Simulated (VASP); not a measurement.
# SrAs2Ru2 (I4/mmm) in VASP: single point with PBEsol

Aim: the single point of SrAs2Ru2 with PBEsol.

Program: VASP 6.6.1. These are calculated values, not measurements. Logs are shortened: lines on timing, memory, paths and dates and some standing lists are left out, and cuts for length are marked.

## (1) The cell of the first run

It takes space group I4/mmm (No. 139, tetragonal). Conventional cell: a = 4.166 Å, b = 4.166 Å, c = 10.956 Å, α = 90.00°, β = 90.00°, γ = 90.00°. Within 4.4 Å of Sr (site symmetry 4/mmm) lie 10 As at 3.32 to 3.95 Å and 8 Ru at 3.44 Å and 4 Sr at 4.17 Å. As (site symmetry 4mm) has 4 Ru at 2.41 Å and 1 As at 3.05 Å and 4 Sr at 3.32 Å within 3.4 Å. Within 3.2 Å of Ru (site symmetry -4m2) lie 4 As at 2.41 Å and 4 Ru at 2.95 Å.

## (2) Single point, PBEsol

INCAR

```
ALGO = Fast
EDIFF = 1E-6
ENCUT = 520
GGA = PS
ISIF = 2
ISMEAR = 0
LASPH = T
LCHARG = F
LREAL = F
LWAVE = F
NBANDS = 32
NELM = 80
PREC = Accurate
SIGMA = 0.1
```

KPOINTS

```
k-points
0
Gamma
  12 12 12
```

POSCAR

```
SrAs2Ru2
1.0
   -2.0832134529      2.0832134529      5.4781413862
    2.0832134529     -2.0832134529      5.4781413862
    2.0832134529      2.0832134529     -5.4781413862
Sr As Ru
1 2 2
Direct
    0.0000000000      0.0000000000      0.0000000000
    0.6393078035      0.6393078035      0.0000000000
    0.3606921965      0.3606921965      0.0000000000
    0.2500000000      0.7500000000      0.5000000000
    0.7500000000      0.2500000000      0.5000000000
```

Potentials or basis: VASP PAW PBE potentials, release 64 (Sr_sv, As, Ru_pv).

Command:

```console
cat potpaw_PBE.64/Sr_sv/POTCAR potpaw_PBE.64/As/POTCAR potpaw_PBE.64/Ru_pv/POTCAR > POTCAR
mpirun -np 1 vasp_std > vasp.out
```

OUTCAR:

```text
EDIFF = 1E-6
   ENCUT = 520
   GGA = PS
   ISIF = 2
   ISMEAR = 0
   LASPH = T
   LREAL = F
   NELM = 80
   PREC = Accurate

 ion  position               nearest neighbor table
   1  0.000  0.000  0.000-   2 3.32   2 3.32   3 3.32   2 3.32   3 3.32   3 3.32   2 3.32   3 3.32
                             4 3.44   4 3.44   5 3.44   5 3.44   5 3.44   4 3.44   4 3.44   5 3.44
   2  0.639  0.639  0.000-   4 2.41   5 2.41   4 2.41   5 2.41   1 3.32   1 3.32   1 3.32   1 3.32
                             1 3.95
   3  0.361  0.361  0.000-   4 2.41   5 2.41   4 2.41   5 2.41   1 3.32   1 3.32   1 3.32   1 3.32
                             1 3.95
   4  0.250  0.750  0.500-   3 2.41   2 2.41   3 2.41   2 2.41   5 2.95   5 2.95   5 2.95   5 2.95
                             1 3.44   1 3.44   1 3.44   1 3.44
   5  0.750  0.250  0.500-   3 2.41   2 2.41   3 2.41   2 2.41   4 2.95   4 2.95   4 2.95   4 2.95
                             1 3.44   1 3.44   1 3.44   1 3.44

  LATTYP: Found a body centered tetragonal cell.
 ALAT       =     4.1664269058
 C/A-ratio  =     2.6296591828

  Lattice vectors:

 A1 = (  -2.0832134529,   2.0832134529,   5.4781413862)
 A2 = (   2.0832134529,  -2.0832134529,   5.4781413862)
 A3 = (   2.0832134529,   2.0832134529,  -5.4781413862)

Analysis of symmetry for initial positions (statically):
=====================================================================
 Subroutine PRICEL returns:
 Original cell was already a primitive cell.

 Routine SETGRP: Setting up the symmetry group for a
 body centered tetragonal supercell.

 Subroutine GETGRP returns: Found 16 space group operations
 (whereof 16 operations were pure point group operations)
 out of a pool of 16 trial point group operations.

The static configuration has the point symmetry D_4h.

Analysis of symmetry for dynamics (positions and initial velocities):
=====================================================================
 Subroutine PRICEL returns:
 Original cell was already a primitive cell.

 Routine SETGRP: Setting up the symmetry group for a
 body centered tetragonal supercell.

 Subroutine GETGRP returns: Found 16 space group operations
 (whereof 16 operations were pure point group operations)
 out of a pool of 16 trial point group operations.

The dynamic configuration has the point symmetry D_4h.

 Subroutine INISYM returns: Found 16 space group operations
[... 103 lines left out ...]
   EDIFF  = 0.1E-05   stopping-criterion for ELM
   LREAL  =      F    real-space projection
   EDIFFG = 0.1E-04   stopping-criterion for IOM
   NSW    =      0    number of steps for IOM
   IBRION =     -1    ionic relax: 0-MD 1-quasi-New 2-CG
   NFREE  =      0    steps in history (QN), initial steepest desc. (CG)
   ISIF   =      2    stress and relaxation
   ISYM   =      2    0-nonsym 1-usesym 2-fastsym
   POTIM  = 0.5000    time-step for ionic-motion
   TEBEG  =    0.0;   TEEND  =   0.0 temperature during run
   PSTRESS=    0.0 pullay stress
   NELECT =      48.0000    total number of electrons
   NUPDOWN=      -1.0000    fix difference up-down
   EMIN   =  10.00;   EMAX   =-10.00  energy-range for DOS
   EFERMI =   0.00;   METHOD = LEGACY
   ISMEAR =     0;   SIGMA  =   0.10  broadening in eV -4-tet -1-fermi 0-gaus
   EFERMI_NEDOS =   21; number of points for ismear=-14 and -15
   IALGO  =     68    algorithm
   IMIX   =      4    mixing-type and parameters
     AMIX     =   0.40;   BMIX     =  1.00
     AMIX_MAG =   1.60;   BMIX_MAG =  1.00
  volume/ion in A,a.u.               =      19.02       128.35
  Fermi-wavevector in a.u.,A,eV,Ry     =   1.303472  2.463205 23.116827  1.699039
  Thomas-Fermi vector in A             =   2.434472
   LORBIT       =      0    0 simple, 1 ext, 2 COOP (PROOUT), +10 PAW based schemes
   GGA     = PS    functional components
   LHFCALC =     F    Hartree Fock is set to
   AEXX    =    0.0000 exact exchange contribution
   IVDW    =     0    specifies the selected vdW correction
   LEPSILON=     F    determine dielectric tensor
   LRPA    =     F    only Hartree local field effects (RPA)
 non-spin polarized calculation
 RMM-DIIS sequential band-by-band and
 Gauss-broadening in eV      SIGMA  =   0.10
  energy-cutoff  :      520.00
  volume of cell :       95.10
 maximum number of plane-waves:      2585
 NGX is ok and might be reduce to    48
   NGX = 23   NGY = 23   NGZ = 23

 number of electron      48.0000005 magnetization

 Free energy of the ion-electron system (eV)
  ---------------------------------------------------
  ext. energy  EPLUGINS =         0.00000000
  ---------------------------------------------------
  free energy    TOTEN  =       -35.72421253 eV

  energy without entropy =      -35.71535686  energy(sigma->0) =      -35.71978469

 E-fermi :   7.2755     XC(G=0): -11.3098

 val. band max:        7.2666896062   @ k =  -0.3333   0.3333   0.0000
 cond. band min:       7.2802522080   @ k =   0.5000   0.5000   0.5000
 fundamental gap:      0.0135626018
 Fermi energy:         7.2754790747

 k-point     1 :       0.0000    0.0000    0.0000
  band No.  band energies     occupation
      1     -35.3042      2.00000
      2     -35.3042      2.00000
      3     -35.0885      2.00000
      4     -35.0885      2.00000
      5     -35.0170      2.00000
      6     -34.9594      2.00000
[... 829 lines left out ...]
     31      12.1070      0.00000
     32      12.3640      0.00000

 [... further k-points ...]

------------------------ aborting loop because EDIFF is reached ----------------------------------------

  FORCE on cell =-STRESS in cart. coord.  units (eV):
  Direction    XX          YY          ZZ          XY          YZ          ZX
  --------------------------------------------------------------------------------------
  -------------------------------------------------------------------------------------
  Total        0.2381995      0.2381995      0.1603578      0.0000000      0.0000000      0.0000000
  in kB        4.0131987      4.0131987      2.7017175      0.0000000      0.0000000      0.0000000
  external PRESSURE =       3.5760383 kB  Pullay stress =       0.0000000 kB

 VOLUME and BASIS-vectors are now :
 -----------------------------------------------------------------------------
  energy-cutoff  :      520.00
  volume of cell :       95.10
      direct lattice vectors                 reciprocal lattice vectors
    -2.083213453  2.083213453  5.478141386     0.000000000  0.240013811  0.091271832
     2.083213453 -2.083213453  5.478141386     0.240013811  0.000000000  0.091271832
     2.083213453  2.083213453 -5.478141386     0.240013811  0.240013811  0.000000000

 POSITION                                       TOTAL-FORCE (eV/Angst)
 -----------------------------------------------------------------------------------
      0.00000      0.00000      0.00000        -0.000000     -0.000000     -0.000000
      0.00000      0.00000      7.00444         0.000000      0.000000     -0.036236
      0.00000      0.00000      3.95185        -0.000000     -0.000000      0.036236
      2.08321      0.00000      2.73907        -0.000000     -0.000000      0.000000
      0.00000      2.08321      2.73907        -0.000000     -0.000000     -0.000000
 -----------------------------------------------------------------------------------
    total drift:                                0.000000     -0.000000      0.000000

  FREE ENERGIE OF THE ION-ELECTRON SYSTEM (eV)
  ---------------------------------------------------
  free  energy   TOTEN  =       -35.7242125273 eV

  energy  without entropy=      -35.7153568613  energy(sigma->0) =      -35.71978469
```

OSZICAR:

```text
N       E                     dE             d eps       ncg     rms          rms(c)
DAV:   1     0.413645648096E+03    0.41365E+03   -0.26480E+04 10712   0.147E+03
DAV:   2    -0.196076169027E+02   -0.43325E+03   -0.41479E+03 11664   0.393E+02
DAV:   3    -0.363662459927E+02   -0.16759E+02   -0.16404E+02 14576   0.733E+01
DAV:   4    -0.368016669405E+02   -0.43542E+00   -0.43428E+00 14768   0.921E+00
DAV:   5    -0.368077668151E+02   -0.60999E-02   -0.60984E-02 13952   0.106E+00    0.267E+01
RMM:   6    -0.360207660326E+02    0.78700E+00   -0.46467E+00 10515   0.118E+01    0.115E+01
RMM:   7    -0.358060767799E+02    0.21469E+00   -0.90663E-01 11086   0.519E+00    0.752E+00
RMM:   8    -0.357216649610E+02    0.84412E-01   -0.43014E-01 12011   0.383E+00    0.114E+00
RMM:   9    -0.357239384579E+02   -0.22735E-02   -0.64014E-02 13630   0.102E+00    0.401E-01
RMM:  10    -0.357239816293E+02   -0.43171E-04   -0.10112E-02 14621   0.406E-01    0.206E-01
RMM:  11    -0.357241933749E+02   -0.21175E-03   -0.29927E-03 14013   0.243E-01    0.186E-01
RMM:  12    -0.357241350378E+02    0.58337E-04   -0.16124E-03 14063   0.191E-01    0.569E-02
RMM:  13    -0.357241954704E+02   -0.60433E-04   -0.66121E-04 17035   0.806E-02    0.392E-02
RMM:  14    -0.357242054915E+02   -0.10021E-04   -0.15261E-04 15888   0.409E-02    0.276E-02
RMM:  15    -0.357242100091E+02   -0.45177E-05   -0.48844E-05 15341   0.247E-02    0.540E-03
RMM:  16    -0.357242120978E+02   -0.20886E-05   -0.16533E-05 12551   0.127E-02    0.504E-03
RMM:  17    -0.357242125273E+02   -0.42951E-06   -0.71010E-06 10654   0.843E-03
   1 F= -.35724213E+02 E0= -.35719785E+02  d E =-.885567E-02
```

It took 11 min on 1 thread of Intel Xeon 6975P-C (Granite Rapids), shared host; peak memory 0.68 GiB.

Results:

- Free energy: -35.7242 eV
- Pressure: 0.4 GPa
- Largest force: 0.036 eV/Å
- Band gap on the k mesh: zero (bands 24 and 25 overlap by 1.66 eV)

Forces on the atoms (eV/Å):
```
Sr   0.000  0.000  0.000
As   0.000  0.000 -0.036
As   0.000  0.000  0.036
Ru   0.000  0.000  0.000
Ru   0.000  0.000  0.000
```

Stress tensor (GPa, compression positive):
```
0.40 0.00 0.00
0.00 0.40 0.00
0.00 0.00 0.27
```

Caveat: the PAW data sets were made with another functional, which shifts forces and pressure a little.
